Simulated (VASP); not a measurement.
# Cs2ScTlBr6 (I4/m) in VASP: notebook, part 2 of 2

VASP 6.6.1. Earlier steps stand in the parts before.

## Step 3: Single point, PBEsol

The input, INCAR:

```
ALGO = Normal
EDIFF = 1E-6
ENCUT = 520
GGA = PS
ISIF = 2
ISMEAR = 0
LASPH = T
LCHARG = F
LREAL = F
LWAVE = F
NBANDS = 53
NELM = 60
PREC = Accurate
SIGMA = 0.05
```

The input, KPOINTS:

```
k-points
0
Gamma
  4 4 4
```

The input, POSCAR:

```
Cs2ScTlBr6
1.0
    0.0000000000      5.7262418863      5.7262418863
    5.7262418863      0.0000000000      5.7262418863
    5.7262418863      5.7262418863      0.0000000000
Cs Sc Tl Br
2 1 1 6
Direct
    0.7500000000      0.7500000000      0.7500000000
    0.2500000000      0.2500000000      0.2500000000
    0.0000000000      0.0000000000      0.0000000000
    0.5000000000      0.5000000000      0.5000000000
    0.7752985800      0.2247014200      0.2334331504
    0.2290672852      0.2290672852      0.7709327148
    0.2247014200      0.7752985800      0.7665668496
    0.2334331504      0.7665668496      0.2247014200
    0.7665668496      0.2334331504      0.7752985800
    0.7709327148      0.7709327148      0.2290672852
```

Potentials or basis: VASP PAW PBE potentials, release 64 (Cs_sv, Sc_sv, Tl_d, Br).

Started as:

```
$ cat potpaw_PBE.64/Cs_sv/POTCAR potpaw_PBE.64/Sc_sv/POTCAR potpaw_PBE.64/Tl_d/POTCAR potpaw_PBE.64/Br/POTCAR > POTCAR
$ mpirun -np 1 vasp_std > vasp.out
```

OUTCAR:

```text
EDIFF = 1E-6
   ENCUT = 520
   GGA = PS
   ISIF = 2
   ISMEAR = 0
   LASPH = T
   LREAL = F
   NELM = 60
   PREC = Accurate

 ion  position               nearest neighbor table
   1  0.750  0.750  0.750-
   2  0.250  0.250  0.250-
   3  0.000  0.000  0.000-   6 2.62  10 2.62   7 2.62   8 2.62   9 2.62   5 2.62
   4  0.500  0.500  0.500-   6 3.10  10 3.10   7 3.10   8 3.10   9 3.10   5 3.10
   5  0.775  0.225  0.233-   3 2.62   4 3.10
   6  0.229  0.229  0.771-   3 2.62   4 3.10
   7  0.225  0.775  0.767-   3 2.62   4 3.10
   8  0.233  0.767  0.225-   3 2.62   4 3.10
   9  0.767  0.233  0.775-   3 2.62   4 3.10
  10  0.771  0.771  0.229-   3 2.62   4 3.10

  LATTYP: Found a face centered cubic cell.
 ALAT       =    11.4524837726

  Lattice vectors:

 A1 = (   0.0000000000,   5.7262418863,   5.7262418863)
 A2 = (   5.7262418863,   0.0000000000,   5.7262418863)
 A3 = (   5.7262418863,   5.7262418863,   0.0000000000)

Analysis of symmetry for initial positions (statically):
[... 185 lines left out ...]
 k-point     1 :       0.0000    0.0000    0.0000
  band No.  band energies     occupation
      1     -48.7139      2.00000
      2     -27.4277      2.00000
      3     -27.4276      2.00000
      4     -27.4276      2.00000
      5     -20.2294      2.00000
      6     -20.2250      2.00000
[... 773 lines left out ...]
     52       6.3003      0.00000
     53       6.3341      0.00000

------------------------ aborting loop because EDIFF is reached ----------------------------------------

  FORCE on cell =-STRESS in cart. coord.  units (eV):
  Direction    XX          YY          ZZ          XY          YZ          ZX
  --------------------------------------------------------------------------------------
  -------------------------------------------------------------------------------------
  Total        0.0723880      0.0723880      0.0897425      0.0000000      0.0000000      0.0000000
  in kB        0.3088430      0.3088430      0.3828860      0.0000000      0.0000000      0.0000000
  external PRESSURE =       0.3335240 kB  Pullay stress =       0.0000000 kB

 VOLUME and BASIS-vectors are now :
 -----------------------------------------------------------------------------
  energy-cutoff  :      520.00
  volume of cell :      375.53
      direct lattice vectors                 reciprocal lattice vectors
     0.000000000  5.726241886  5.726241886    -0.087317303  0.087317303  0.087317303
     5.726241886  0.000000000  5.726241886     0.087317303 -0.087317303  0.087317303
     5.726241886  5.726241886  0.000000000     0.087317303  0.087317303 -0.087317303

 POSITION                                       TOTAL-FORCE (eV/Angst)
 -----------------------------------------------------------------------------------
      8.58936      8.58936      8.58936        -0.000000     -0.000000     -0.000000
      2.86312      2.86312      2.86312         0.000000     -0.000000      0.000000
      0.00000      0.00000      0.00000         0.000000     -0.000000      0.000000
      5.72624      5.72624      5.72624         0.000000     -0.000000     -0.000000
      2.62339      5.77624      5.72624         0.014878      0.011117      0.000000
      5.72624      5.72624      2.62339         0.000000     -0.000000      0.016366
      8.82909      5.67624      5.72624        -0.014878     -0.011117      0.000000
      5.67624      2.62339      5.72624        -0.011117      0.014878      0.000000
      5.77624      8.82909      5.72624         0.011117     -0.014878      0.000000
      5.72624      5.72624      8.82909         0.000000     -0.000000     -0.016366
 -----------------------------------------------------------------------------------
    total drift:                                0.000000     -0.000000      0.000000

  FREE ENERGIE OF THE ION-ELECTRON SYSTEM (eV)
  ---------------------------------------------------
  free  energy   TOTEN  =       -38.1704199772 eV

  energy  without entropy=      -38.1704199772  energy(sigma->0) =      -38.17041998
```

stdout:

```text
POSCAR found type information on POSCAR CsScTlBr
 POSCAR found :  4 types and      10 ions
 scaLAPACK will be used
 -----------------------------------------------------------------------------
|                                                                             |
|                                                                             |
|     You enforced a specific xc type in the INCAR file but a different       |
|     I HOPE YOU KNOW WHAT YOU ARE DOING!                                     |
|                                                                             |
 -----------------------------------------------------------------------------

 LDA part: xc-table for (Slater+PW92), standard interpolation
 POSCAR, INCAR and KPOINTS ok, starting setup
 FFT: planning ... GRIDC
 FFT: planning ... GRID_SOFT
 FFT: planning ... GRID
 WAVECAR not read
 entering main loop
```

Wall time 5.3 min (1 thread of Intel Xeon Platinum 8488C (Sapphire Rapids), shared host); peak memory 0.66 GiB.

Results:

```
Free energy            : -38.1704 eV
Pressure               : 0.0 GPa
Largest force          : 0.019 eV/Å
Band gap on the k mesh : 2.82 eV
```

Forces in eV/Å, atoms in the order of the input:
```
Cs   0.000  0.000  0.000
Cs   0.000  0.000  0.000
Sc   0.000  0.000  0.000
Tl   0.000  0.000  0.000
Br   0.015  0.011  0.000
Br   0.000  0.000  0.016
Br  -0.015 -0.011  0.000
Br  -0.011  0.015  0.000
Br   0.011 -0.015  0.000
Br   0.000  0.000 -0.016
```

Levels at points of the mesh, in eV from the valence-band top:
```csv
k point,band 38,band 39,band 40,band 41,band 42,band 43,band 44,band 45,band 46,band 47
"(0.00, 0.00, 0.00)",-0.89,-0.89,-0.52,-0.52,-0.52,2.90,2.90,2.90,4.07,4.30
"(0.50, 0.00, 0.00)",-0.85,-0.80,-0.79,-0.70,0.00,2.82,2.96,2.98,3.63,3.64
"(0.50, 0.50, 0.00)",-1.05,-0.98,-0.98,-0.70,-0.53,2.86,3.14,3.14,4.58,4.85
"(0.00, 0.50, 0.50)",-1.05,-0.98,-0.98,-0.69,-0.54,2.86,3.14,3.14,4.58,4.85
```

Caveat: the PAW data sets were made with another functional, which shifts forces and pressure a little; spin-orbit coupling is left out, which moves the levels of the heavy elements. A k mesh can miss the band edges.
